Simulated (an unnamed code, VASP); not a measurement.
# SiC (Moissanite 3C) in two plane-wave programs, part 2 of 2

One calculation is typed for both programs; each brings its own data sets. How far apart do they land? The cell is taken from a series of runs on this material, whose earlier steps may have relaxed, scaled, displaced or heated it; both programs get it as it stands.

VASP 6.6.1 and the unnamed code.

So far: Starting point; VASP: zone-centre phonons, PBE, pair 1.

### 3. The unnamed code: zone-centre phonons, PBE, pair 1

Level of this step: the unnamed code beside VASP: Kohn-Sham DFT, plane waves, PBE (unnamed code).

The unnamed code runs on its PAW soft_1 files.

The same cell, functional and mesh now go to the unnamed code, which takes its cutoff from its data sets.

Input file input.yaml:

```yaml
crystal:
  lattice:
    - [0.0, 2.146059248, 2.2183851073]
    - [2.146059248, 0.0, 2.2183851073]
    - [2.146059248, 2.146059248, 0.0]
  atoms:
    - { symbol: C, position: [0.75, 0.75, 0.75] }
    - { symbol: Si, position: [0.0, 0.0, 0.0] }
kpoints:
  mp_grid: { grid: [12, 12, 12] }
hamiltonian:
  xc: pbe
  pseudopotentials: { kind: paw, paw: { folder: soft_1 } }
scf:
  occupations: { method: fixed }
output:
  eigenvalues: true
phonons:
  method: dfpt
  dielectric: true
  rigid_motions: translations
```

Started as:

```
> dft run input.yaml --threads 4 --pin off --max-ram 10240MiB --backend cpu --events-out ev --progress --plain --runs-dir out
```

Numbers of over 12 decimals in the logs are rounded to 6 here.

Log:

```text
Engine: dft, aarch64-unknown-linux-gnu
Pseudopotentials: kind: paw
Pseudopotential: C, paw, valence charge 4, recommended cutoff 420 eV (normal), soft_1/C.paw
Pseudopotential: Si, paw, valence charge 4, recommended cutoff 420 eV (normal), soft_1/Si.paw
Functional definition: PBE
  parameter kappa = 0.804
  parameter beta = 0.066725
  exchange = pbe_x(kappa = kappa, mu = beta*pi^2/3)
  correlation = pbe_c(beta = beta)
Crystal: 2 atoms, lattice volume = 20.434 Å³
Basis set: ecut = 420 eV, 403 PW (Γ), exchange–correlation on 48×48×48 points (8 copies of the dense FFT grid, shifted against one another)
Bands: 8, of which v1, the nominal top of the filled ones, is band 4 counted from 1 (3 counted from 0)
Symmetry: 8 space group operations
k-points: 868 of 1728 (irreducible under 1 space group operation, time reversal used)
Non-local potential: C, projectors of the file, l = 0: 2, l = 1: 2, l = 2: 1
Non-local potential: Si, projectors of the file, l = 0: 2, l = 1: 2, l = 2: 1
PAW form: soft (Blöchl's): semilocal exchange-correlation on the pseudo side does not see the compensation charge
PAW one-centre angular grid: C, 110 points (default); XC on 64 Gauss nodes
PAW one-centre angular grid: Si, 110 points (default); XC on 64 Gauss nodes
Initial density: superposition of atomic densities (chi_scale 0.1, normalization cell, long waves kept (reshape's long-wave potential 0.00 eV rms))
Initial wavefunctions: pseudopotential atomic-orbital guess
Functional: x = pbe(κ = 0.804, μ = 0.219515), c = pbe(β = 0.066725)
SCF iter   1: F=—  HF=-888.670480 eV  |F-HF|=—  |Δ(HF+E_count)|=         —  Δρ=1.41e-1  dr2=4.92e0  ethr=3.10e-3  ⟨swp⟩=4.6  Hψ=48223  notcnv=0  defer=794
preconditioner: auto → none  [insulator: Δε(μ)=3.124 eV  Ē_g=14.859 eV  n_scr=0 (ndim 8)  ℏωp=23.2 eV  f_vac=0.000  ε∞_Penn≈3.4]
SCF iter   2: F=—  HF=-887.216255 eV  |F-HF|=—  |Δ(HF+E_count)|=    1.45e0  Δρ=4.96e-2  dr2=3.09e-1  ethr=3.10e-3  ⟨swp⟩=3.0  Hψ=22216  notcnv=0  defer=1699
SCF iter   3: F=—  HF=-887.141722 eV  |F-HF|=—  |Δ(HF+E_count)|=   7.45e-2  Δρ=1.99e-2  dr2=4.16e-2  ethr=3.10e-3  ⟨swp⟩=2.4  Hψ=12703  notcnv=0  defer=1693
SCF iter   4: F=—  HF=-887.139521 eV  |F-HF|=—  |Δ(HF+E_count)|=   2.20e-3  Δρ=1.44e-3  dr2=2.68e-4  ethr=5.19e-4  ⟨swp⟩=2.0  Hψ=8681  notcnv=0  defer=1735
SCF iter   5: F=—  HF=-887.139642 eV  |F-HF|=—  |Δ(HF+E_count)|=   1.21e-4  Δρ=2.15e-4  dr2=3.14e-6  ethr=3.35e-6  ⟨swp⟩=2.5  Hψ=12030  notcnv=0  defer=1735
SCF iter   6: F=—  HF=-887.139647 eV  |F-HF|=—  |Δ(HF+E_count)|=   5.70e-6  Δρ=4.75e-5  dr2=2.28e-7  ethr=3.93e-8  ⟨swp⟩=2.0  Hψ=10416  notcnv=0  defer=144
SCF iter   7: F=—  HF=-887.139648 eV  |F-HF|=—  |Δ(HF+E_count)|=   3.28e-7  Δρ=4.88e-6  dr2=2.46e-9  ethr=2.85e-9  ⟨swp⟩=2.0  Hψ=10136  notcnv=0  defer=10
SCF iter   8: F=-887.139648 eV  HF=-887.139648 eV  |F-HF|=6.03e-12  |Δ(HF+E_count)|=  4.07e-10  Δρ=3.11e-7  dr2=9.72e-12  ethr=1.25e-12  ⟨swp⟩=8.5  Hψ=47142  notcnv=0
SCF 1 converged in 8 iterations: F = -887.139648 eV  dr2 = 9.72e-12
  greatest PAW one-centre occupation: 0.648 electrons in one spin orbital (limit 2), on the C atom at site 0 (counted from 0), in its partial waves of l = 0
NSCF: frozen V_eff on 3 k-points
DFPT response loops at Γ: preconditioner auto → none (the input reference at scf.mixing.eps_inf says where Resta's filter doesn't serve); β = 0.50; Broyden in place of MSR1
── the response to a field inside a basis, on 12×12×12 k-points: an SCF that follows is theirs, and a resumed run solves both again ──
Bands: 5, of which v1, the nominal top of the filled ones, is band 4 counted from 1 (3 counted from 0)
k-points: 468 of 1728 (irreducible under 2 space group operations, time reversal used)
Initial density: handed on by an earlier stage of this run
Initial wavefunctions: pseudopotential atomic-orbital guess (no wavefunctions were taken with the density)
Eigensolver: Dense (468 Hₖ)
SCF iter   1: F=—  HF=-887.140120 eV  |F-HF|=—  |Δ(HF+E_count)|=         —  Δρ=1.86e-4  dr2=9.30e-7  ethr=1.00e-1
preconditioner: auto → none  [insulator: Δε(μ)=1.329 eV  Ē_g=10.758 eV  n_scr=0 (ndim 8)  ℏωp=23.2 eV  f_vac=0.000  ε∞_Penn≈5.7]
SCF iter   2: F=—  HF=-887.140122 eV  |F-HF|=—  |Δ(HF+E_count)|=   2.18e-6  Δρ=9.46e-5  dr2=2.47e-7  ethr=1.16e-8
SCF iter   3: F=-887.140123 eV  HF=-887.140123 eV  |F-HF|=3.19e-8  |Δ(HF+E_count)|=   8.04e-7  Δρ=1.96e-5  dr2=5.82e-8  ethr=3.08e-9
SCF 1 converged in 3 iterations: F = -887.140123 eV  dr2 = 5.82e-8
  greatest PAW one-centre occupation: 0.649 electrons in one spin orbital (limit 2), on the C atom at site 0 (counted from 0), in its partial waves of l = 0
DFPT response loops at Γ: mixed as the last ones told, above
SCF converged after 8 iterations
Free energy (F): -887.139648 eV
Harris-Foulkes:  -887.139648 eV  (|F-HF|=6.03e-12)
Internal energy: -887.139648 eV  (E = F + TS)
E sigma→0 (E₀):  -887.139648 eV
Fermi energy:    9.724574 eV
--- Per-component energies (eV) ---
  E_band       = 29.721966
  E_kinetic    = 134.013603
  E_local      = -94.505009  (includes V_loc(G=0)·N_el)
  E_nonlocal   = 45.283523
  E_hartree    = 31.669433
  E_xc         = -105.883835
  E_vxc        = -108.974808  (∫ρ·V_xc dr)
  E_paw        = -611.691633  (= ΣΔE_a)
  E_vpaw       = -9.434259  (= ΣTr[D̂ρ^β])
  E_aug_tail   = 0.000052  (compensation charges beyond the density's cutoff)
  E_ewald      = -286.025782
  E_smearing   = -0.000000  (= −TS)
  E_closure    = 0.000000  (closes the sum)
  Σ components = -887.139648   (vs F -887.139648, Δ=0.00e0)
--- Band table (eV; the first three rows and the last of 868) ---
  k-point 0: bands = ["-5.8648", "9.4859", "9.7246", "9.7246", "15.9852", "17.0133", "17.0133", "17.0924"]
  k-point 1: bands = ["-5.7276", "8.8993", "9.4767", "9.6402", "16.2170", "17.1109", "17.1979", "17.3170"]
  k-point 2: bands = ["-5.3200", "7.2624", "9.1979", "9.4309", "16.0594", "17.4969", "17.5883", "18.1250"]
  k-point 867: bands = ["-2.2480", "1.0336", "8.3771", "8.7935", "15.0601", "16.7984", "17.1772", "19.7649"]
--- Phonons (Γ-DFPT): 4 representative perturbations + reference, on 868 of 1728 k-points (Σ response iterations 12) ---
  k mesh reduced under 1 symmetry operation, with k and −k counted as one. Each operation leaves every solved perturbation unchanged. A smaller set is not considered because the run solves the response to a homogeneous field
  ASR residual: 1.199e-4 → 0.000e0 eV/Å²; symmetrization residual: 7.483e-7 eV/Å²
  ASR residual per site (eV/Å²): 1.20e-4 1.02e-4
  Γ frequencies (cm⁻¹): 0.00 0.00 0.00 795.58 795.58 802.68
  ε∞ (high-frequency dielectric tensor):
        6.894328    -0.000000    -0.000000
       -0.000000     6.894328     0.000000
       -0.000000     0.000000     7.038221
  ε⁰ (static dielectric tensor: ions relaxed, cell fixed):
       10.201115    -0.000000    -0.000000
       -0.000000    10.201115     0.000000
       -0.000000     0.000000    10.455682
  ε⁰ − ε∞ (ionic part):
        3.306787     0.000000    -0.000000
        0.000000     3.306787     0.000000
       -0.000000     0.000000     3.417460
  softest optical mode at Γ: 795.58 cm⁻¹; the repairs (sum rule, projections) moved no ω² at Γ by more than (1.68 cm⁻¹)²
  Born effective charges Z* (e; rows j = field, columns β = displacement):
    site 0:
        -2.70412   -0.00000    0.00000
        -0.00000   -2.70412   -0.00000
         0.00000   -0.00000   -2.77354
    site 1:
         2.70412    0.00000   -0.00000
         0.00000    2.70412    0.00000
        -0.00000    0.00000    2.77354
  Z* charge neutrality: 1.764e-4 e pre-enforcement
  solved inside a basis spanned on kpoints, on 12×12×12 k-points, its susceptibility summed on 16×16×16: ε∞ is read to err by 2.0e-2, Z* by 9.4e-3 e (field_mesh: kpoints solves on kpoints); Z* is corrected for what the basis lacks
  optical modes at Γ without the LO–TO term, one row a degenerate level:
      ω (cm⁻¹)  modes    IR ((D/Å)²/amu)
        795.58      2            40.1044
        802.68      1            21.0949
  optical modes at Γ + LO–TO along q̂ = [1.0000, 0.0000, 0.0000]:
      ω (cm⁻¹)  modes    IR ((D/Å)²/amu)
        795.58      1            20.0522
        802.68      1            21.0949
        967.74      1            20.0522
  optical modes at Γ + LO–TO along q̂ = [0.0000, 1.0000, 0.0000]:
      ω (cm⁻¹)  modes    IR ((D/Å)²/amu)
        795.58      1            20.0522
        802.68      1            21.0949
        967.74      1            20.0522
  optical modes at Γ + LO–TO along q̂ = [0.0000, 0.0000, 1.0000]:
      ω (cm⁻¹)  modes    IR ((D/Å)²/amu)
        795.58      2            40.1044
        978.33      1            21.0949
```

Elapsed: 33 s, on 4 threads of Arm Neoverse V1, shared host; peak memory 0.93 GiB.

### 4. Side by side

Known differences besides the potentials themselves: fixed occupations in the unnamed code, narrow Gaussian smearing in VASP; VASP's response is taken on the typed mesh, the unnamed code refines its own for the field response alone; the cutoff is 420 eV in the unnamed code and 600 eV in VASP. Total energies have different zeros and are not compared.

Compared:

| quantity | unnamed code | VASP | difference |
| --- | --- | --- | --- |
| ε∞ xx | 6.89 | 6.91 | -0.18 % |
| ε∞ yy | 6.89 | 6.91 | -0.18 % |
| ε∞ zz | 7.04 | 7.05 | -0.14 % |
| Born charge of C1 (mean of the diagonal) (e) | -2.73 | -2.71 | -0.02 |
| Born charge of Si2 (mean of the diagonal) (e) | 2.73 | 2.71 | +0.02 |
| optical mode 1 to 2 (cm⁻¹) | 795.6 | 795.2 | +0.04 % |
| optical mode 3 (cm⁻¹) | 802.7 | 802.3 | +0.05 % |

Modes are paired by rising frequency, not by their patterns, so a pair may set unlike modes beside each other; they are those without the splitting of longitudinal modes.

### 5. VASP: zone-centre phonons, PBE, pair 2

Second derivatives magnify differences that forces hide, and they need a tight electronic threshold. The cell compared in this pair holds 20.72 Å³, against 20.43 Å³ for the pair before.

Input file INCAR:

```
SYSTEM = SiC
PREC = Accurate
ENCUT = 600
EDIFF = 1E-08
NELM = 120
ISMEAR = 0
SIGMA = 0.01
LREAL = .FALSE.
ALGO = Normal
GGA = PE
NBANDS = 10
LORBIT = 11
LWAVE = .FALSE.
LCHARG = .FALSE.
ISIF = 2
IBRION = 8
LEPSILON = .TRUE.
LASPH = .TRUE.
GGA_COMPAT = .FALSE.
EFERMI = MIDGAP
KPAR = 2
```

Input file POSCAR:

```
SiC
1.0
    0.0000000000      2.1679578118      2.2042742512
    2.1679578118      0.0000000000      2.2042742512
    2.1679578118      2.1679578118      0.0000000000
C Si
1 1
Direct
    0.7500000000      0.7500000000      0.7500000000
    0.0000000000      0.0000000000      0.0000000000
```

Input file KPOINTS:

```
Automatic mesh
0
Gamma
12 12 12
0 0 0
```

The projector-augmented-wave data sets are C and Si (PBE family, release 64).

Started as:

```
> mpirun -np 2 vasp_std
```

Log:

```text
[... set-up lines as in an earlier step ...]
 entering main loop
       N       E                     dE             d eps       ncg     rms          rms(c)
DAV:   1     0.598061628874E+01    0.59806E+01   -0.43551E+03  3332   0.762E+02
DAV:   2    -0.161999121404E+02   -0.22181E+02   -0.21010E+02  4294   0.118E+02
DAV:   3    -0.169038558500E+02   -0.70394E+00   -0.70269E+00  3858   0.188E+01
DAV:   4    -0.169067313148E+02   -0.28755E-02   -0.28752E-02  3746   0.149E+00
[...]
DAV:  13    -0.150566665980E+02   -0.44898E-07   -0.75874E-08  3652   0.213E-03    0.107E-03
DAV:  14    -0.150566665853E+02    0.12653E-07   -0.61306E-09  2258   0.565E-04    0.360E-04
DAV:  15    -0.150566665869E+02   -0.16329E-08   -0.70253E-10  1680   0.205E-04
   1 F= -.15056667E+02 E0= -.15056667E+02  d E =0.000000E+00
 Linear response reoptimize wavefunctions to high precision
DAV:   1    -0.150566665876E+02   -0.70565E-09   -0.49308E-11  1906   0.573E-05
DAV:   2    -0.150566665876E+02    0.55707E-11   -0.36012E-12  1668   0.172E-05
 Linear response G [H, r] |phi>, progress :
  Direction:   1
[...]
RMM:  11    -0.138286180995E-01    0.61685E-09   -0.17046E-09 12242   0.230E-06    0.223E-07
 first order change of Fermi-energy  -0.10409E-04
 force on displaced ion       2 direction 1 : -19.076   0.000  -0.000
 Born effective charge ion    2 direction 1 :   2.682   0.000   0.000
 Linear response progress:
  Degree of freedom:   4/  4
       N       E                     dE             d eps       ncg     rms          rms(c)
RMM:   1    -0.160222300158E-01   -0.16022E-01   -0.46565E-03 13247   0.865E-01
RMM:   2    -0.141017378291E-01    0.19205E-02   -0.59819E-04  8645   0.192E-01    0.126E-01
RMM:   3    -0.140114679846E-01    0.90270E-04   -0.48393E-05  8776   0.497E-02    0.729E-02
RMM:   4    -0.140676869131E-01   -0.56219E-04   -0.52385E-05  8724   0.540E-02    0.917E-03
[...]
RMM:   9    -0.140412563533E-01   -0.22333E-07   -0.12576E-09  9522   0.290E-05    0.101E-05
RMM:  10    -0.140412307126E-01    0.25641E-07   -0.18079E-09  9415   0.711E-06    0.883E-07
RMM:  11    -0.140412301800E-01    0.53252E-09    0.68837E-10  7111   0.192E-06    0.228E-07
 first order change of Fermi-energy  -0.17772E+01
 force on displaced ion       2 direction 3 :   0.000   0.000 -19.224
 Born effective charge ion    2 direction 3 :   0.000   0.000   2.717
 Born effective charges drift removed
 Linear response finished
```

OUTCAR, selected parts (step 5):

```text
  Total        0.5456390      0.5456390     -0.0267912      0.0000000      0.0000000      0.0000000
  in kB       42.1908917     42.1908917     -2.0715962      0.0000000      0.0000000      0.0000000
  external PRESSURE =      27.4367291 kB  Pullay stress =       0.0000000 kB

 POSITION                                       TOTAL-FORCE (eV/Angst)
 -----------------------------------------------------------------------------------
      3.25194      3.25194      3.30641        -0.000000     -0.000000      0.000000
      0.00000      0.00000      0.00000         0.000000      0.000000      0.000000
 -----------------------------------------------------------------------------------
    total drift:                               -0.000000     -0.000000     -0.000000

 MACROSCOPIC STATIC DIELECTRIC TENSOR (including local field effects in DFT)
 ------------------------------------------------------
           6.955048    -0.000000    -0.000000
          -0.000000     6.955048    -0.000000
          -0.000000     0.000000     7.025873
 ------------------------------------------------------

 MACROSCOPIC STATIC DIELECTRIC TENSOR IONIC CONTRIBUTION
 ------------------------------------------------------
           3.296806     0.000000    -0.000000
           0.000000     3.296806    -0.000000
          -0.000000    -0.000000     3.355571
 ------------------------------------------------------

[... 1 part as in an earlier step ...]

[... 1 further part left out ...]
```

### 6. The unnamed code: zone-centre phonons, PBE, pair 2

The same cell, functional and mesh now go to the unnamed code, which takes its cutoff from its data sets.

The cell is taken from a series of runs on this material, whose earlier steps may have relaxed, scaled, displaced or heated it; both programs get it as it stands.

input.yaml, the sections that differ from step 3:

```yaml
crystal:
  lattice:
    - [0.0, 2.1679578118, 2.2042742512]
    - [2.1679578118, 0.0, 2.2042742512]
    - [2.1679578118, 2.1679578118, 0.0]
  atoms:
    - { symbol: C, position: [0.75, 0.75, 0.75] }
    - { symbol: Si, position: [0.0, 0.0, 0.0] }
# kpoints, hamiltonian, scf, output, phonons: as in step 3
```

Started as:

```
> dft run input.yaml --threads 4 --pin off --max-ram 10240MiB --backend cpu --events-out ev --progress --plain --runs-dir out
```

Log:

```text
[...]
Crystal: 2 atoms, lattice volume = 20.720 Å³
Basis set: ecut = 420 eV, 411 PW (Γ), exchange–correlation on 48×48×48 points (8 copies of the dense FFT grid, shifted against one another)
Bands: 8, of which v1, the nominal top of the filled ones, is band 4 counted from 1 (3 counted from 0)
Symmetry: 8 space group operations
k-points: 868 of 1728 (irreducible under 1 space group operation, time reversal used)
[...]
optical modes at Γ + LO–TO along q̂ = [1.0000, 0.0000, 0.0000]:
      ω (cm⁻¹)  modes    IR ((D/Å)²/amu)
[...]
optical modes at Γ + LO–TO along q̂ = [0.0000, 1.0000, 0.0000]:
      ω (cm⁻¹)  modes    IR ((D/Å)²/amu)
[...]
788.57      1            20.5464
        955.89      1            20.0174
  optical modes at Γ + LO–TO along q̂ = [0.0000, 0.0000, 1.0000]:
      ω (cm⁻¹)  modes    IR ((D/Å)²/amu)
        785.48      2            40.0347
        960.89      1            20.5464
[key lines of the parts left out:]
SCF converged after 8 iterations
Free energy (F): -887.157247 eV
Fermi energy:    9.503901 eV
```

It took 34 s on 4 threads of Arm Neoverse V1, shared host; peak memory 0.94 GiB.

### 7. Differences

Both answers:

| quantity | unnamed code | VASP | difference |
| --- | --- | --- | --- |
| ε∞ xx | 6.94 | 6.96 | -0.17 % |
| ε∞ yy | 6.94 | 6.96 | -0.17 % |
| ε∞ zz | 7.02 | 7.03 | -0.15 % |
| Born charge of C1 (mean of the diagonal) (e) | -2.71 | -2.69 | -0.02 |
| Born charge of Si2 (mean of the diagonal) (e) | 2.71 | 2.69 | +0.02 |
| optical mode 1 to 2 (cm⁻¹) | 785.5 | 785.2 | +0.04 % |
| optical mode 3 (cm⁻¹) | 788.6 | 788.3 | +0.04 % |

Modes are paired by rising frequency, not by their patterns, so a pair may set unlike modes beside each other; they are those without the splitting of longitudinal modes.

### 8. Results

```
r.m.s. difference of the optical zone-centre modes, each program's sorted by frequency (zone-centre phonons, PBE, pair 1) : 0.37 cm⁻¹
r.m.s. difference of the optical zone-centre modes, each program's sorted by frequency (zone-centre phonons, PBE, pair 2) : 0.29 cm⁻¹
```

The r.m.s. difference of the optical zone-centre modes, each program's sorted by frequency is 0.37 cm⁻¹ (zone-centre phonons, PBE, pair 1). Such differences can come from data sets, numerical settings and the points named under the comparisons, not from the functional's error against experiment.

[Lines on the potential files, build, host, timing and source positions are cut from VASP's logs without a mark.]

[Logs are printed without paths, hosts, clocks, repeated set-up lines and the standing remarks that a program may print on its own settings, such as how far it seeks lower states.]

[Hosts, paths, dates, database ids (printed as entryN), source tags and the programs' standing remarks are cut or masked in the printed files.]

[VASP runs that did not converge can be left out without a line of their own.]
